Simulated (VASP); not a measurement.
# MnZn9F20 (a cell with a defect) in VASP: electric field gradients with PBE

Aim: the electric field gradients of MnZn9F20 (a cell with a defect) with PBE.

Program: VASP 6.6.1. These are calculated values, not measurements. Logs are shortened: lines on timing, memory, paths and dates and some standing lists are left out, and cuts for length are marked.

## Step 1: The structure

The cell holds a defect, 30 atoms: a = 6.654 Å, b = 7.355 Å, c = 7.837 Å, α = 92.48°, β = 64.88°, γ = 90.00°.

## Step 2: Electric field gradients, PBE, collinear spin, typed start

Input file INCAR:

```
ALGO = Normal
EDIFF = 1E-8
ENCUT = 520
GGA = PE
ISIF = 2
ISMEAR = -1
ISPIN = 2
KPAR = 2
LASPH = True
LCHARG = False
LEFG = True
LMAXMIX = 4
LORBIT = 11
LREAL = Auto
LWAVE = False
MAGMOM = 0 0 0 0 0 0 0 0 0 4.12 0 0 0 0 0 0 0 0 0 0 0 0 0 0 0 0 0 0 0 0
NBANDS = 156
NCORE = 2
NELM = 150
PREC = Accurate
SIGMA = 0.01
```

Input file KPOINTS:

```
k-points
0
Gamma
  2 2 2
```

Input file POSCAR:

```
MnZn9F20
1.0
   -4.7048000000      4.7048000000      0.0000000000
    4.7048000000      4.7048000000     -3.1338000000
   -4.7048000000      0.0000000000     -6.2676000000
Zn Mn F
9 1 20
Direct
    0.8000000000      0.7000000000      0.4000000000
    0.0010775230      0.5044114995     -0.0021550461
    0.1990031286      0.3009457791      0.6019937428
    0.4009968714      0.0990542209      0.1980062572
    0.5989224770      0.8955885005      0.8021550461
    0.5976736975      0.3999234650      0.8046526049
    0.0023263025      0.0000765350     -0.0046526049
    0.2009837967      0.8011228251      0.5980324065
    0.3990162033      0.5988771749      0.2019675935
    0.8000000000      0.2000000000      0.4000000000
    0.4973577596      0.7000000000      0.4000000000
    0.6962049493      0.5000676672      0.0025082026
    0.8969856937      0.3034022781      0.6067420762
    0.1037277699      0.0965977219      0.1932579238
    0.2987131519      0.8999323328      0.7974917974
    0.7379423283      0.9528849411      0.5241153433
    0.9397372339      0.7606146367      0.1205255322
    0.1394900090      0.5604572314      0.7210199820
    0.3390059871      0.3566784085      0.3219880258
    0.5404487541      0.1555985363      0.9191024918
    0.1026422404      0.7000000000      0.4000000000
    0.3012868481      0.5000676672      0.0025082026
    0.4962722301      0.3034022781      0.6067420762
    0.7030143063      0.0965977219      0.1932579238
    0.9037950507      0.8999323328      0.7974917974
    0.6602627661      0.6393853633      0.6794744678
    0.8620576717      0.4471150589      0.2758846567
    0.0595512459      0.2444014637      0.8808975082
    0.2609940129      0.0433215915      0.4780119742
    0.4605099910      0.8395427686      0.0789800180
```

Potentials or basis: VASP PAW PBE potentials, release 64 (Zn, Mn_pv, F).

Launch:

```bash
$ cat potpaw_PBE.64/Zn/POTCAR potpaw_PBE.64/Mn_pv/POTCAR potpaw_PBE.64/F/POTCAR > POTCAR
$ mpirun -np 4 vasp_std > vasp.out
```

OUTCAR:

```text
EDIFF = 1E-8
   ENCUT = 520
   GGA = PE
   ISIF = 2
   ISMEAR = -1
   ISPIN = 2
   LASPH = True
   LORBIT = 11
   LREAL = Auto
   NELM = 150
   PREC = Accurate

 ion  position               nearest neighbor table
   1  0.800  0.700  0.400-  11 2.01  21 2.01  16 2.02  27 2.02  17 2.05  26 2.05
   2  0.001  0.504  0.998-  12 2.01  22 2.01  18 2.03  27 2.04  17 2.04  28 2.05
   3  0.199  0.301  0.602-  13 1.99  23 1.99  28 2.04  19 2.05  18 2.05  29 2.05
   4  0.401  0.099  0.198-  14 1.99  24 1.99  20 2.04  29 2.05  30 2.05  19 2.05
   5  0.599  0.896  0.802-  25 2.01  15 2.01  30 2.03  16 2.04  26 2.04  20 2.05
   6  0.598  0.400  0.805-  20 2.01  26 2.01  22 2.03  12 2.03  23 2.04  13 2.04
   7  0.002  0.000  0.995-  28 2.01  17 2.01  15 2.03  25 2.03  14 2.04  24 2.04
   8  0.201  0.801  0.598-  18 2.01  29 2.01  21 2.04  11 2.04  25 2.04  15 2.04
   9  0.399  0.599  0.202-  30 2.01  19 2.01  11 2.04  21 2.04  12 2.04  22 2.04
  10  0.800  0.200  0.400-  27 2.06  16 2.06  23 2.10  24 2.10  14 2.10  13 2.10
  11  0.497  0.700  0.400-   1 2.01   9 2.04   8 2.04
  12  0.696  0.500  0.003-   2 2.01   6 2.03   9 2.04
  13  0.897  0.303  0.607-   3 1.99   6 2.04  10 2.10
  14  0.104  0.097  0.193-   4 1.99   7 2.04  10 2.10
  15  0.299  0.900  0.797-   5 2.01   7 2.03   8 2.04
  16  0.738  0.953  0.524-   1 2.02   5 2.04  10 2.06
[... 12 lines left out ...]
  29  0.261  0.043  0.478-   8 2.01   4 2.05   3 2.05
  30  0.461  0.840  0.079-   9 2.01   5 2.03   4 2.05

  LATTYP: Found a base centered monoclinic cell.
 ALAT       =    14.1916005130
 B/A-ratio  =     0.4688401398
 C/A-ratio  =     0.5182401802
 COS(beta)  =    -0.0477844960

  Lattice vectors:

 A1 = (   0.0000000000,  -4.7048000000,  -6.2676000000)
 A2 = (  -4.7048000000,   0.0000000000,  -6.2676000000)
 A3 = (   4.7048000000,   4.7048000000,  -3.1338000000)

Analysis of symmetry for initial positions (statically):
=====================================================================
 Subroutine PRICEL returns:
 Original cell was already a primitive cell.

 Routine SETGRP: Setting up the symmetry group for a
 base centered monoclinic supercell.

 Subroutine GETGRP returns: Found  4 space group operations
 (whereof  2 operations were pure point group operations)
 out of a pool of  4 trial point group operations.

The static configuration has the point symmetry C_1h.
 The point group associated with its full space group is C_2h.
[... 1986 lines left out ...]

 POSITION                                       TOTAL-FORCE (eV/Angst)
 -----------------------------------------------------------------------------------
     -2.35240      7.05720     -4.70070         0.000000     -0.000000      0.000000
     -2.32658      2.37822     -7.83482         0.004281      0.004281      0.005569
     -2.35264      2.35216     -4.71616         0.004304      0.004304      0.000421
     -2.35216      2.35264     -1.55144        -0.004304     -0.004304     -0.000421
     -2.37822      7.03138     -7.83418        -0.004281     -0.004281     -0.005569
     -4.71610      4.69350     -6.29652         0.004207      0.004207     -0.006776
[... 22 lines left out ...]
     -3.27306      1.43174     -3.13175         0.000660      0.000660     -0.001672
      1.41169      6.11649     -3.12597        -0.004422     -0.004422     -0.007358
 -----------------------------------------------------------------------------------
    total drift:                               -0.000216     -0.000198      0.000079

  FREE ENERGIE OF THE ION-ELECTRON SYSTEM (eV)
  ---------------------------------------------------
  free  energy   TOTEN  =      -123.6809770246 eV

  energy  without entropy=     -123.6809770246  energy(sigma->0) =     -123.68097702

 Electric field gradients (V/A^2)
---------------------------------------------------------------------
 ion       V_xx      V_yy      V_zz      V_xy      V_xz      V_yz
---------------------------------------------------------------------
   1       7.599     7.594   -15.193    16.329     5.278     5.270
   2       6.723     6.720   -13.443    15.520    -1.557    -1.562
   3       4.485     4.481    -8.966    23.642    -1.090    -1.096
   4       4.485     4.481    -8.966    23.639    -1.088    -1.093
   5       6.723     6.719   -13.442    15.518    -1.555    -1.560
   6       4.719     4.717    -9.436   -15.809     0.181     0.180
[... 22 lines left out ...]
  29     -13.035   -13.040    26.075    74.705    -0.160    -0.166
  30     -13.255   -13.260    26.515    77.644     2.591     2.585
---------------------------------------------------------------------

 Electric field gradients after diagonalization (V/A^2)
 (convention: |V_zz| > |V_xx| > |V_yy|)
----------------------------------------------------------------------
 ion       V_xx      V_yy      V_zz     asymmetry (V_yy - V_xx)/ V_zz
----------------------------------------------------------------------
   1     -16.567    -8.732    25.299       0.310
   2     -13.578    -8.799    22.377       0.214
   3     -19.159    -9.030    28.189       0.359
   4     -19.156    -9.030    28.186       0.359
   5     -13.578    -8.797    22.374       0.214
   6     -11.130    -9.397    20.527       0.084
[... 22 lines left out ...]
  29      61.669    26.074   -87.743       0.406
  30      64.736    26.165   -90.901       0.424
----------------------------------------------------------------------

           NMR quadrupolar parameters

 Cq : quadrupolar parameter    Cq=e*Q*V_zz/h
 eta: asymmetry parameters     (V_yy - V_xx)/ V_zz
 Q  : nuclear electric quadrupole moment in mb (millibarn)
----------------------------------------------------------------------
 ion       Cq(MHz)       eta       Q (mb)
----------------------------------------------------------------------
   1       0.061       0.310       1.000
   2       0.054       0.214       1.000
   3       0.068       0.359       1.000
   4       0.068       0.359       1.000
   5       0.054       0.214       1.000
   6       0.050       0.084       1.000
[... 22 lines left out ...]
  29      -0.212       0.406       1.000
  30      -0.220       0.424       1.000
----------------------------------------------------------------------

 total charge

# of ion       s       p       d       tot
------------------------------------------
    1        0.338   0.363   9.952  10.652
    2        0.337   0.362   9.952  10.651
    3        0.338   0.363   9.952  10.653
    4        0.338   0.363   9.952  10.653
    5        0.337   0.362   9.952  10.651
    6        0.337   0.365   9.953  10.655
[... 22 lines left out ...]
   29        1.736   4.367   0.000   6.103
   30        1.736   4.369   0.000   6.105
--------------------------------------------------
tot         37.929  96.832  94.548 229.308

 magnetization (x)

# of ion       s       p       d       tot
------------------------------------------
    1        0.003   0.002   0.001   0.005
    2        0.001   0.001   0.000   0.003
    3        0.003   0.001   0.001   0.005
    4        0.003   0.001   0.001   0.005
    5        0.001   0.001   0.000   0.003
    6        0.001   0.001   0.000   0.002
[... 22 lines left out ...]
   29        0.000   0.001   0.000   0.001
   30        0.000   0.001   0.000   0.001
--------------------------------------------------
tot          0.054   0.200   4.522   4.775
```

OSZICAR:

```text
N       E                     dE             d eps       ncg     rms          rms(c)
DAV:   1     0.436498639695E+04    0.43650E+04   -0.12066E+05  3744   0.227E+03
[... 14 lines left out ...]
DAV:  16    -0.123680977111E+03    0.10757E-04   -0.54888E-05  5480   0.524E-02    0.123E-02
DAV:  17    -0.123680977764E+03   -0.65285E-06   -0.27740E-05  4240   0.221E-02    0.755E-03
DAV:  18    -0.123680977141E+03    0.62272E-06   -0.23725E-06  5360   0.218E-02    0.408E-03
DAV:  19    -0.123680977119E+03    0.22275E-07   -0.26590E-06  4904   0.829E-03    0.277E-03
DAV:  20    -0.123680977076E+03    0.42633E-07   -0.36322E-07  5136   0.303E-03    0.162E-03
DAV:  21    -0.123680977032E+03    0.44416E-07   -0.19732E-07  4896   0.199E-03    0.553E-04
DAV:  22    -0.123680977025E+03    0.73196E-08   -0.17909E-08  2664   0.867E-04
   1 F= -.12368098E+03 E0= -.12368098E+03  d E =-.824576E-11  mag=     5.0000
```

Wall time 4 min (4 MPI ranks of Intel Xeon 6975P-C (Granite Rapids), shared host); peak memory 0.48 GiB.

What came out:

* Free energy: -123.6810 eV
* Pressure: 7.9 GPa
* Largest force: 0.041 eV/Å
* Band gap on the k mesh: 0.98 eV, indirect (least direct gap 0.99 eV)
* Net moment: 5.00 μB per cell
* Site moments: Zn +0.01, +0.00; Mn +4.56; F +0.00, +0.03 μB
* Valence electrons inside the program's atomic spheres: Zn 10.65; Mn 11.31; F 6.10, 6.11

Forces on the atoms (eV/Å):
```
Zn   0.000  0.000  0.000
Zn   0.004  0.004  0.006
Zn   0.004  0.004  0.000
Zn  -0.004 -0.004  0.000
Zn  -0.004 -0.004 -0.006
Zn   0.004  0.004 -0.007
Zn  -0.004 -0.004  0.007
Zn  -0.007 -0.007 -0.007
Zn   0.007  0.007  0.007
Mn   0.000  0.000  0.000
F   -0.006  0.006  0.000
F   -0.015  0.008 -0.002
F    0.012 -0.013  0.023
F    0.013 -0.012 -0.023
F   -0.008  0.015  0.002
F    0.029  0.029 -0.007
F    0.004  0.004 -0.009
F    0.004  0.004  0.007
F   -0.001 -0.001  0.002
F    0.003  0.003  0.005
F    0.006 -0.006  0.000
F    0.008 -0.015 -0.002
F   -0.013  0.012  0.023
F   -0.012  0.013 -0.023
F    0.015 -0.008  0.002
F   -0.004 -0.004  0.009
F   -0.029 -0.029  0.007
F   -0.003 -0.003 -0.005
F    0.001  0.001 -0.002
F   -0.004 -0.004 -0.007
```

Stress tensor (GPa, compression positive):
```
 7.48  0.09 -0.01
 0.09  7.48 -0.01
-0.01 -0.01  8.64
```

Electric field gradients, principal values (V/Å²):
```tsv
atom	Vxx	Vyy	Vzz
1 Zn	-8.732	-16.567	25.299
2 Zn	-8.799	-13.578	22.377
3 Zn	-9.030	-19.159	28.189
4 Zn	-9.030	-19.156	28.186
5 Zn	-8.797	-13.578	22.374
6 Zn	-9.397	-11.130	20.527
7 Zn	-9.396	-11.132	20.529
8 Zn	-10.581	-11.655	22.235
9 Zn	-10.584	-11.653	22.238
10 Mn	-11.641	-13.175	24.817
11 F	25.264	64.386	-89.650
12 F	24.752	64.731	-89.483
13 F	12.089	69.500	-81.589
14 F	12.087	69.500	-81.587
15 F	24.752	64.728	-89.479
16 F	35.061	45.742	-80.803
17 F	27.308	62.434	-89.742
18 F	26.165	64.737	-90.902
19 F	26.074	61.669	-87.743
20 F	24.794	66.181	-90.976
21 F	25.264	64.386	-89.650
22 F	24.752	64.728	-89.480
23 F	12.088	69.500	-81.588
24 F	12.089	69.499	-81.588
25 F	24.752	64.730	-89.482
26 F	27.308	62.435	-89.743
27 F	35.061	45.741	-80.802
28 F	24.794	66.181	-90.976
29 F	26.074	61.669	-87.743
30 F	26.165	64.736	-90.901
```

Caveat: the k mesh is coarse (spacing up to 0.52 Å⁻¹), so the values aren't converged.
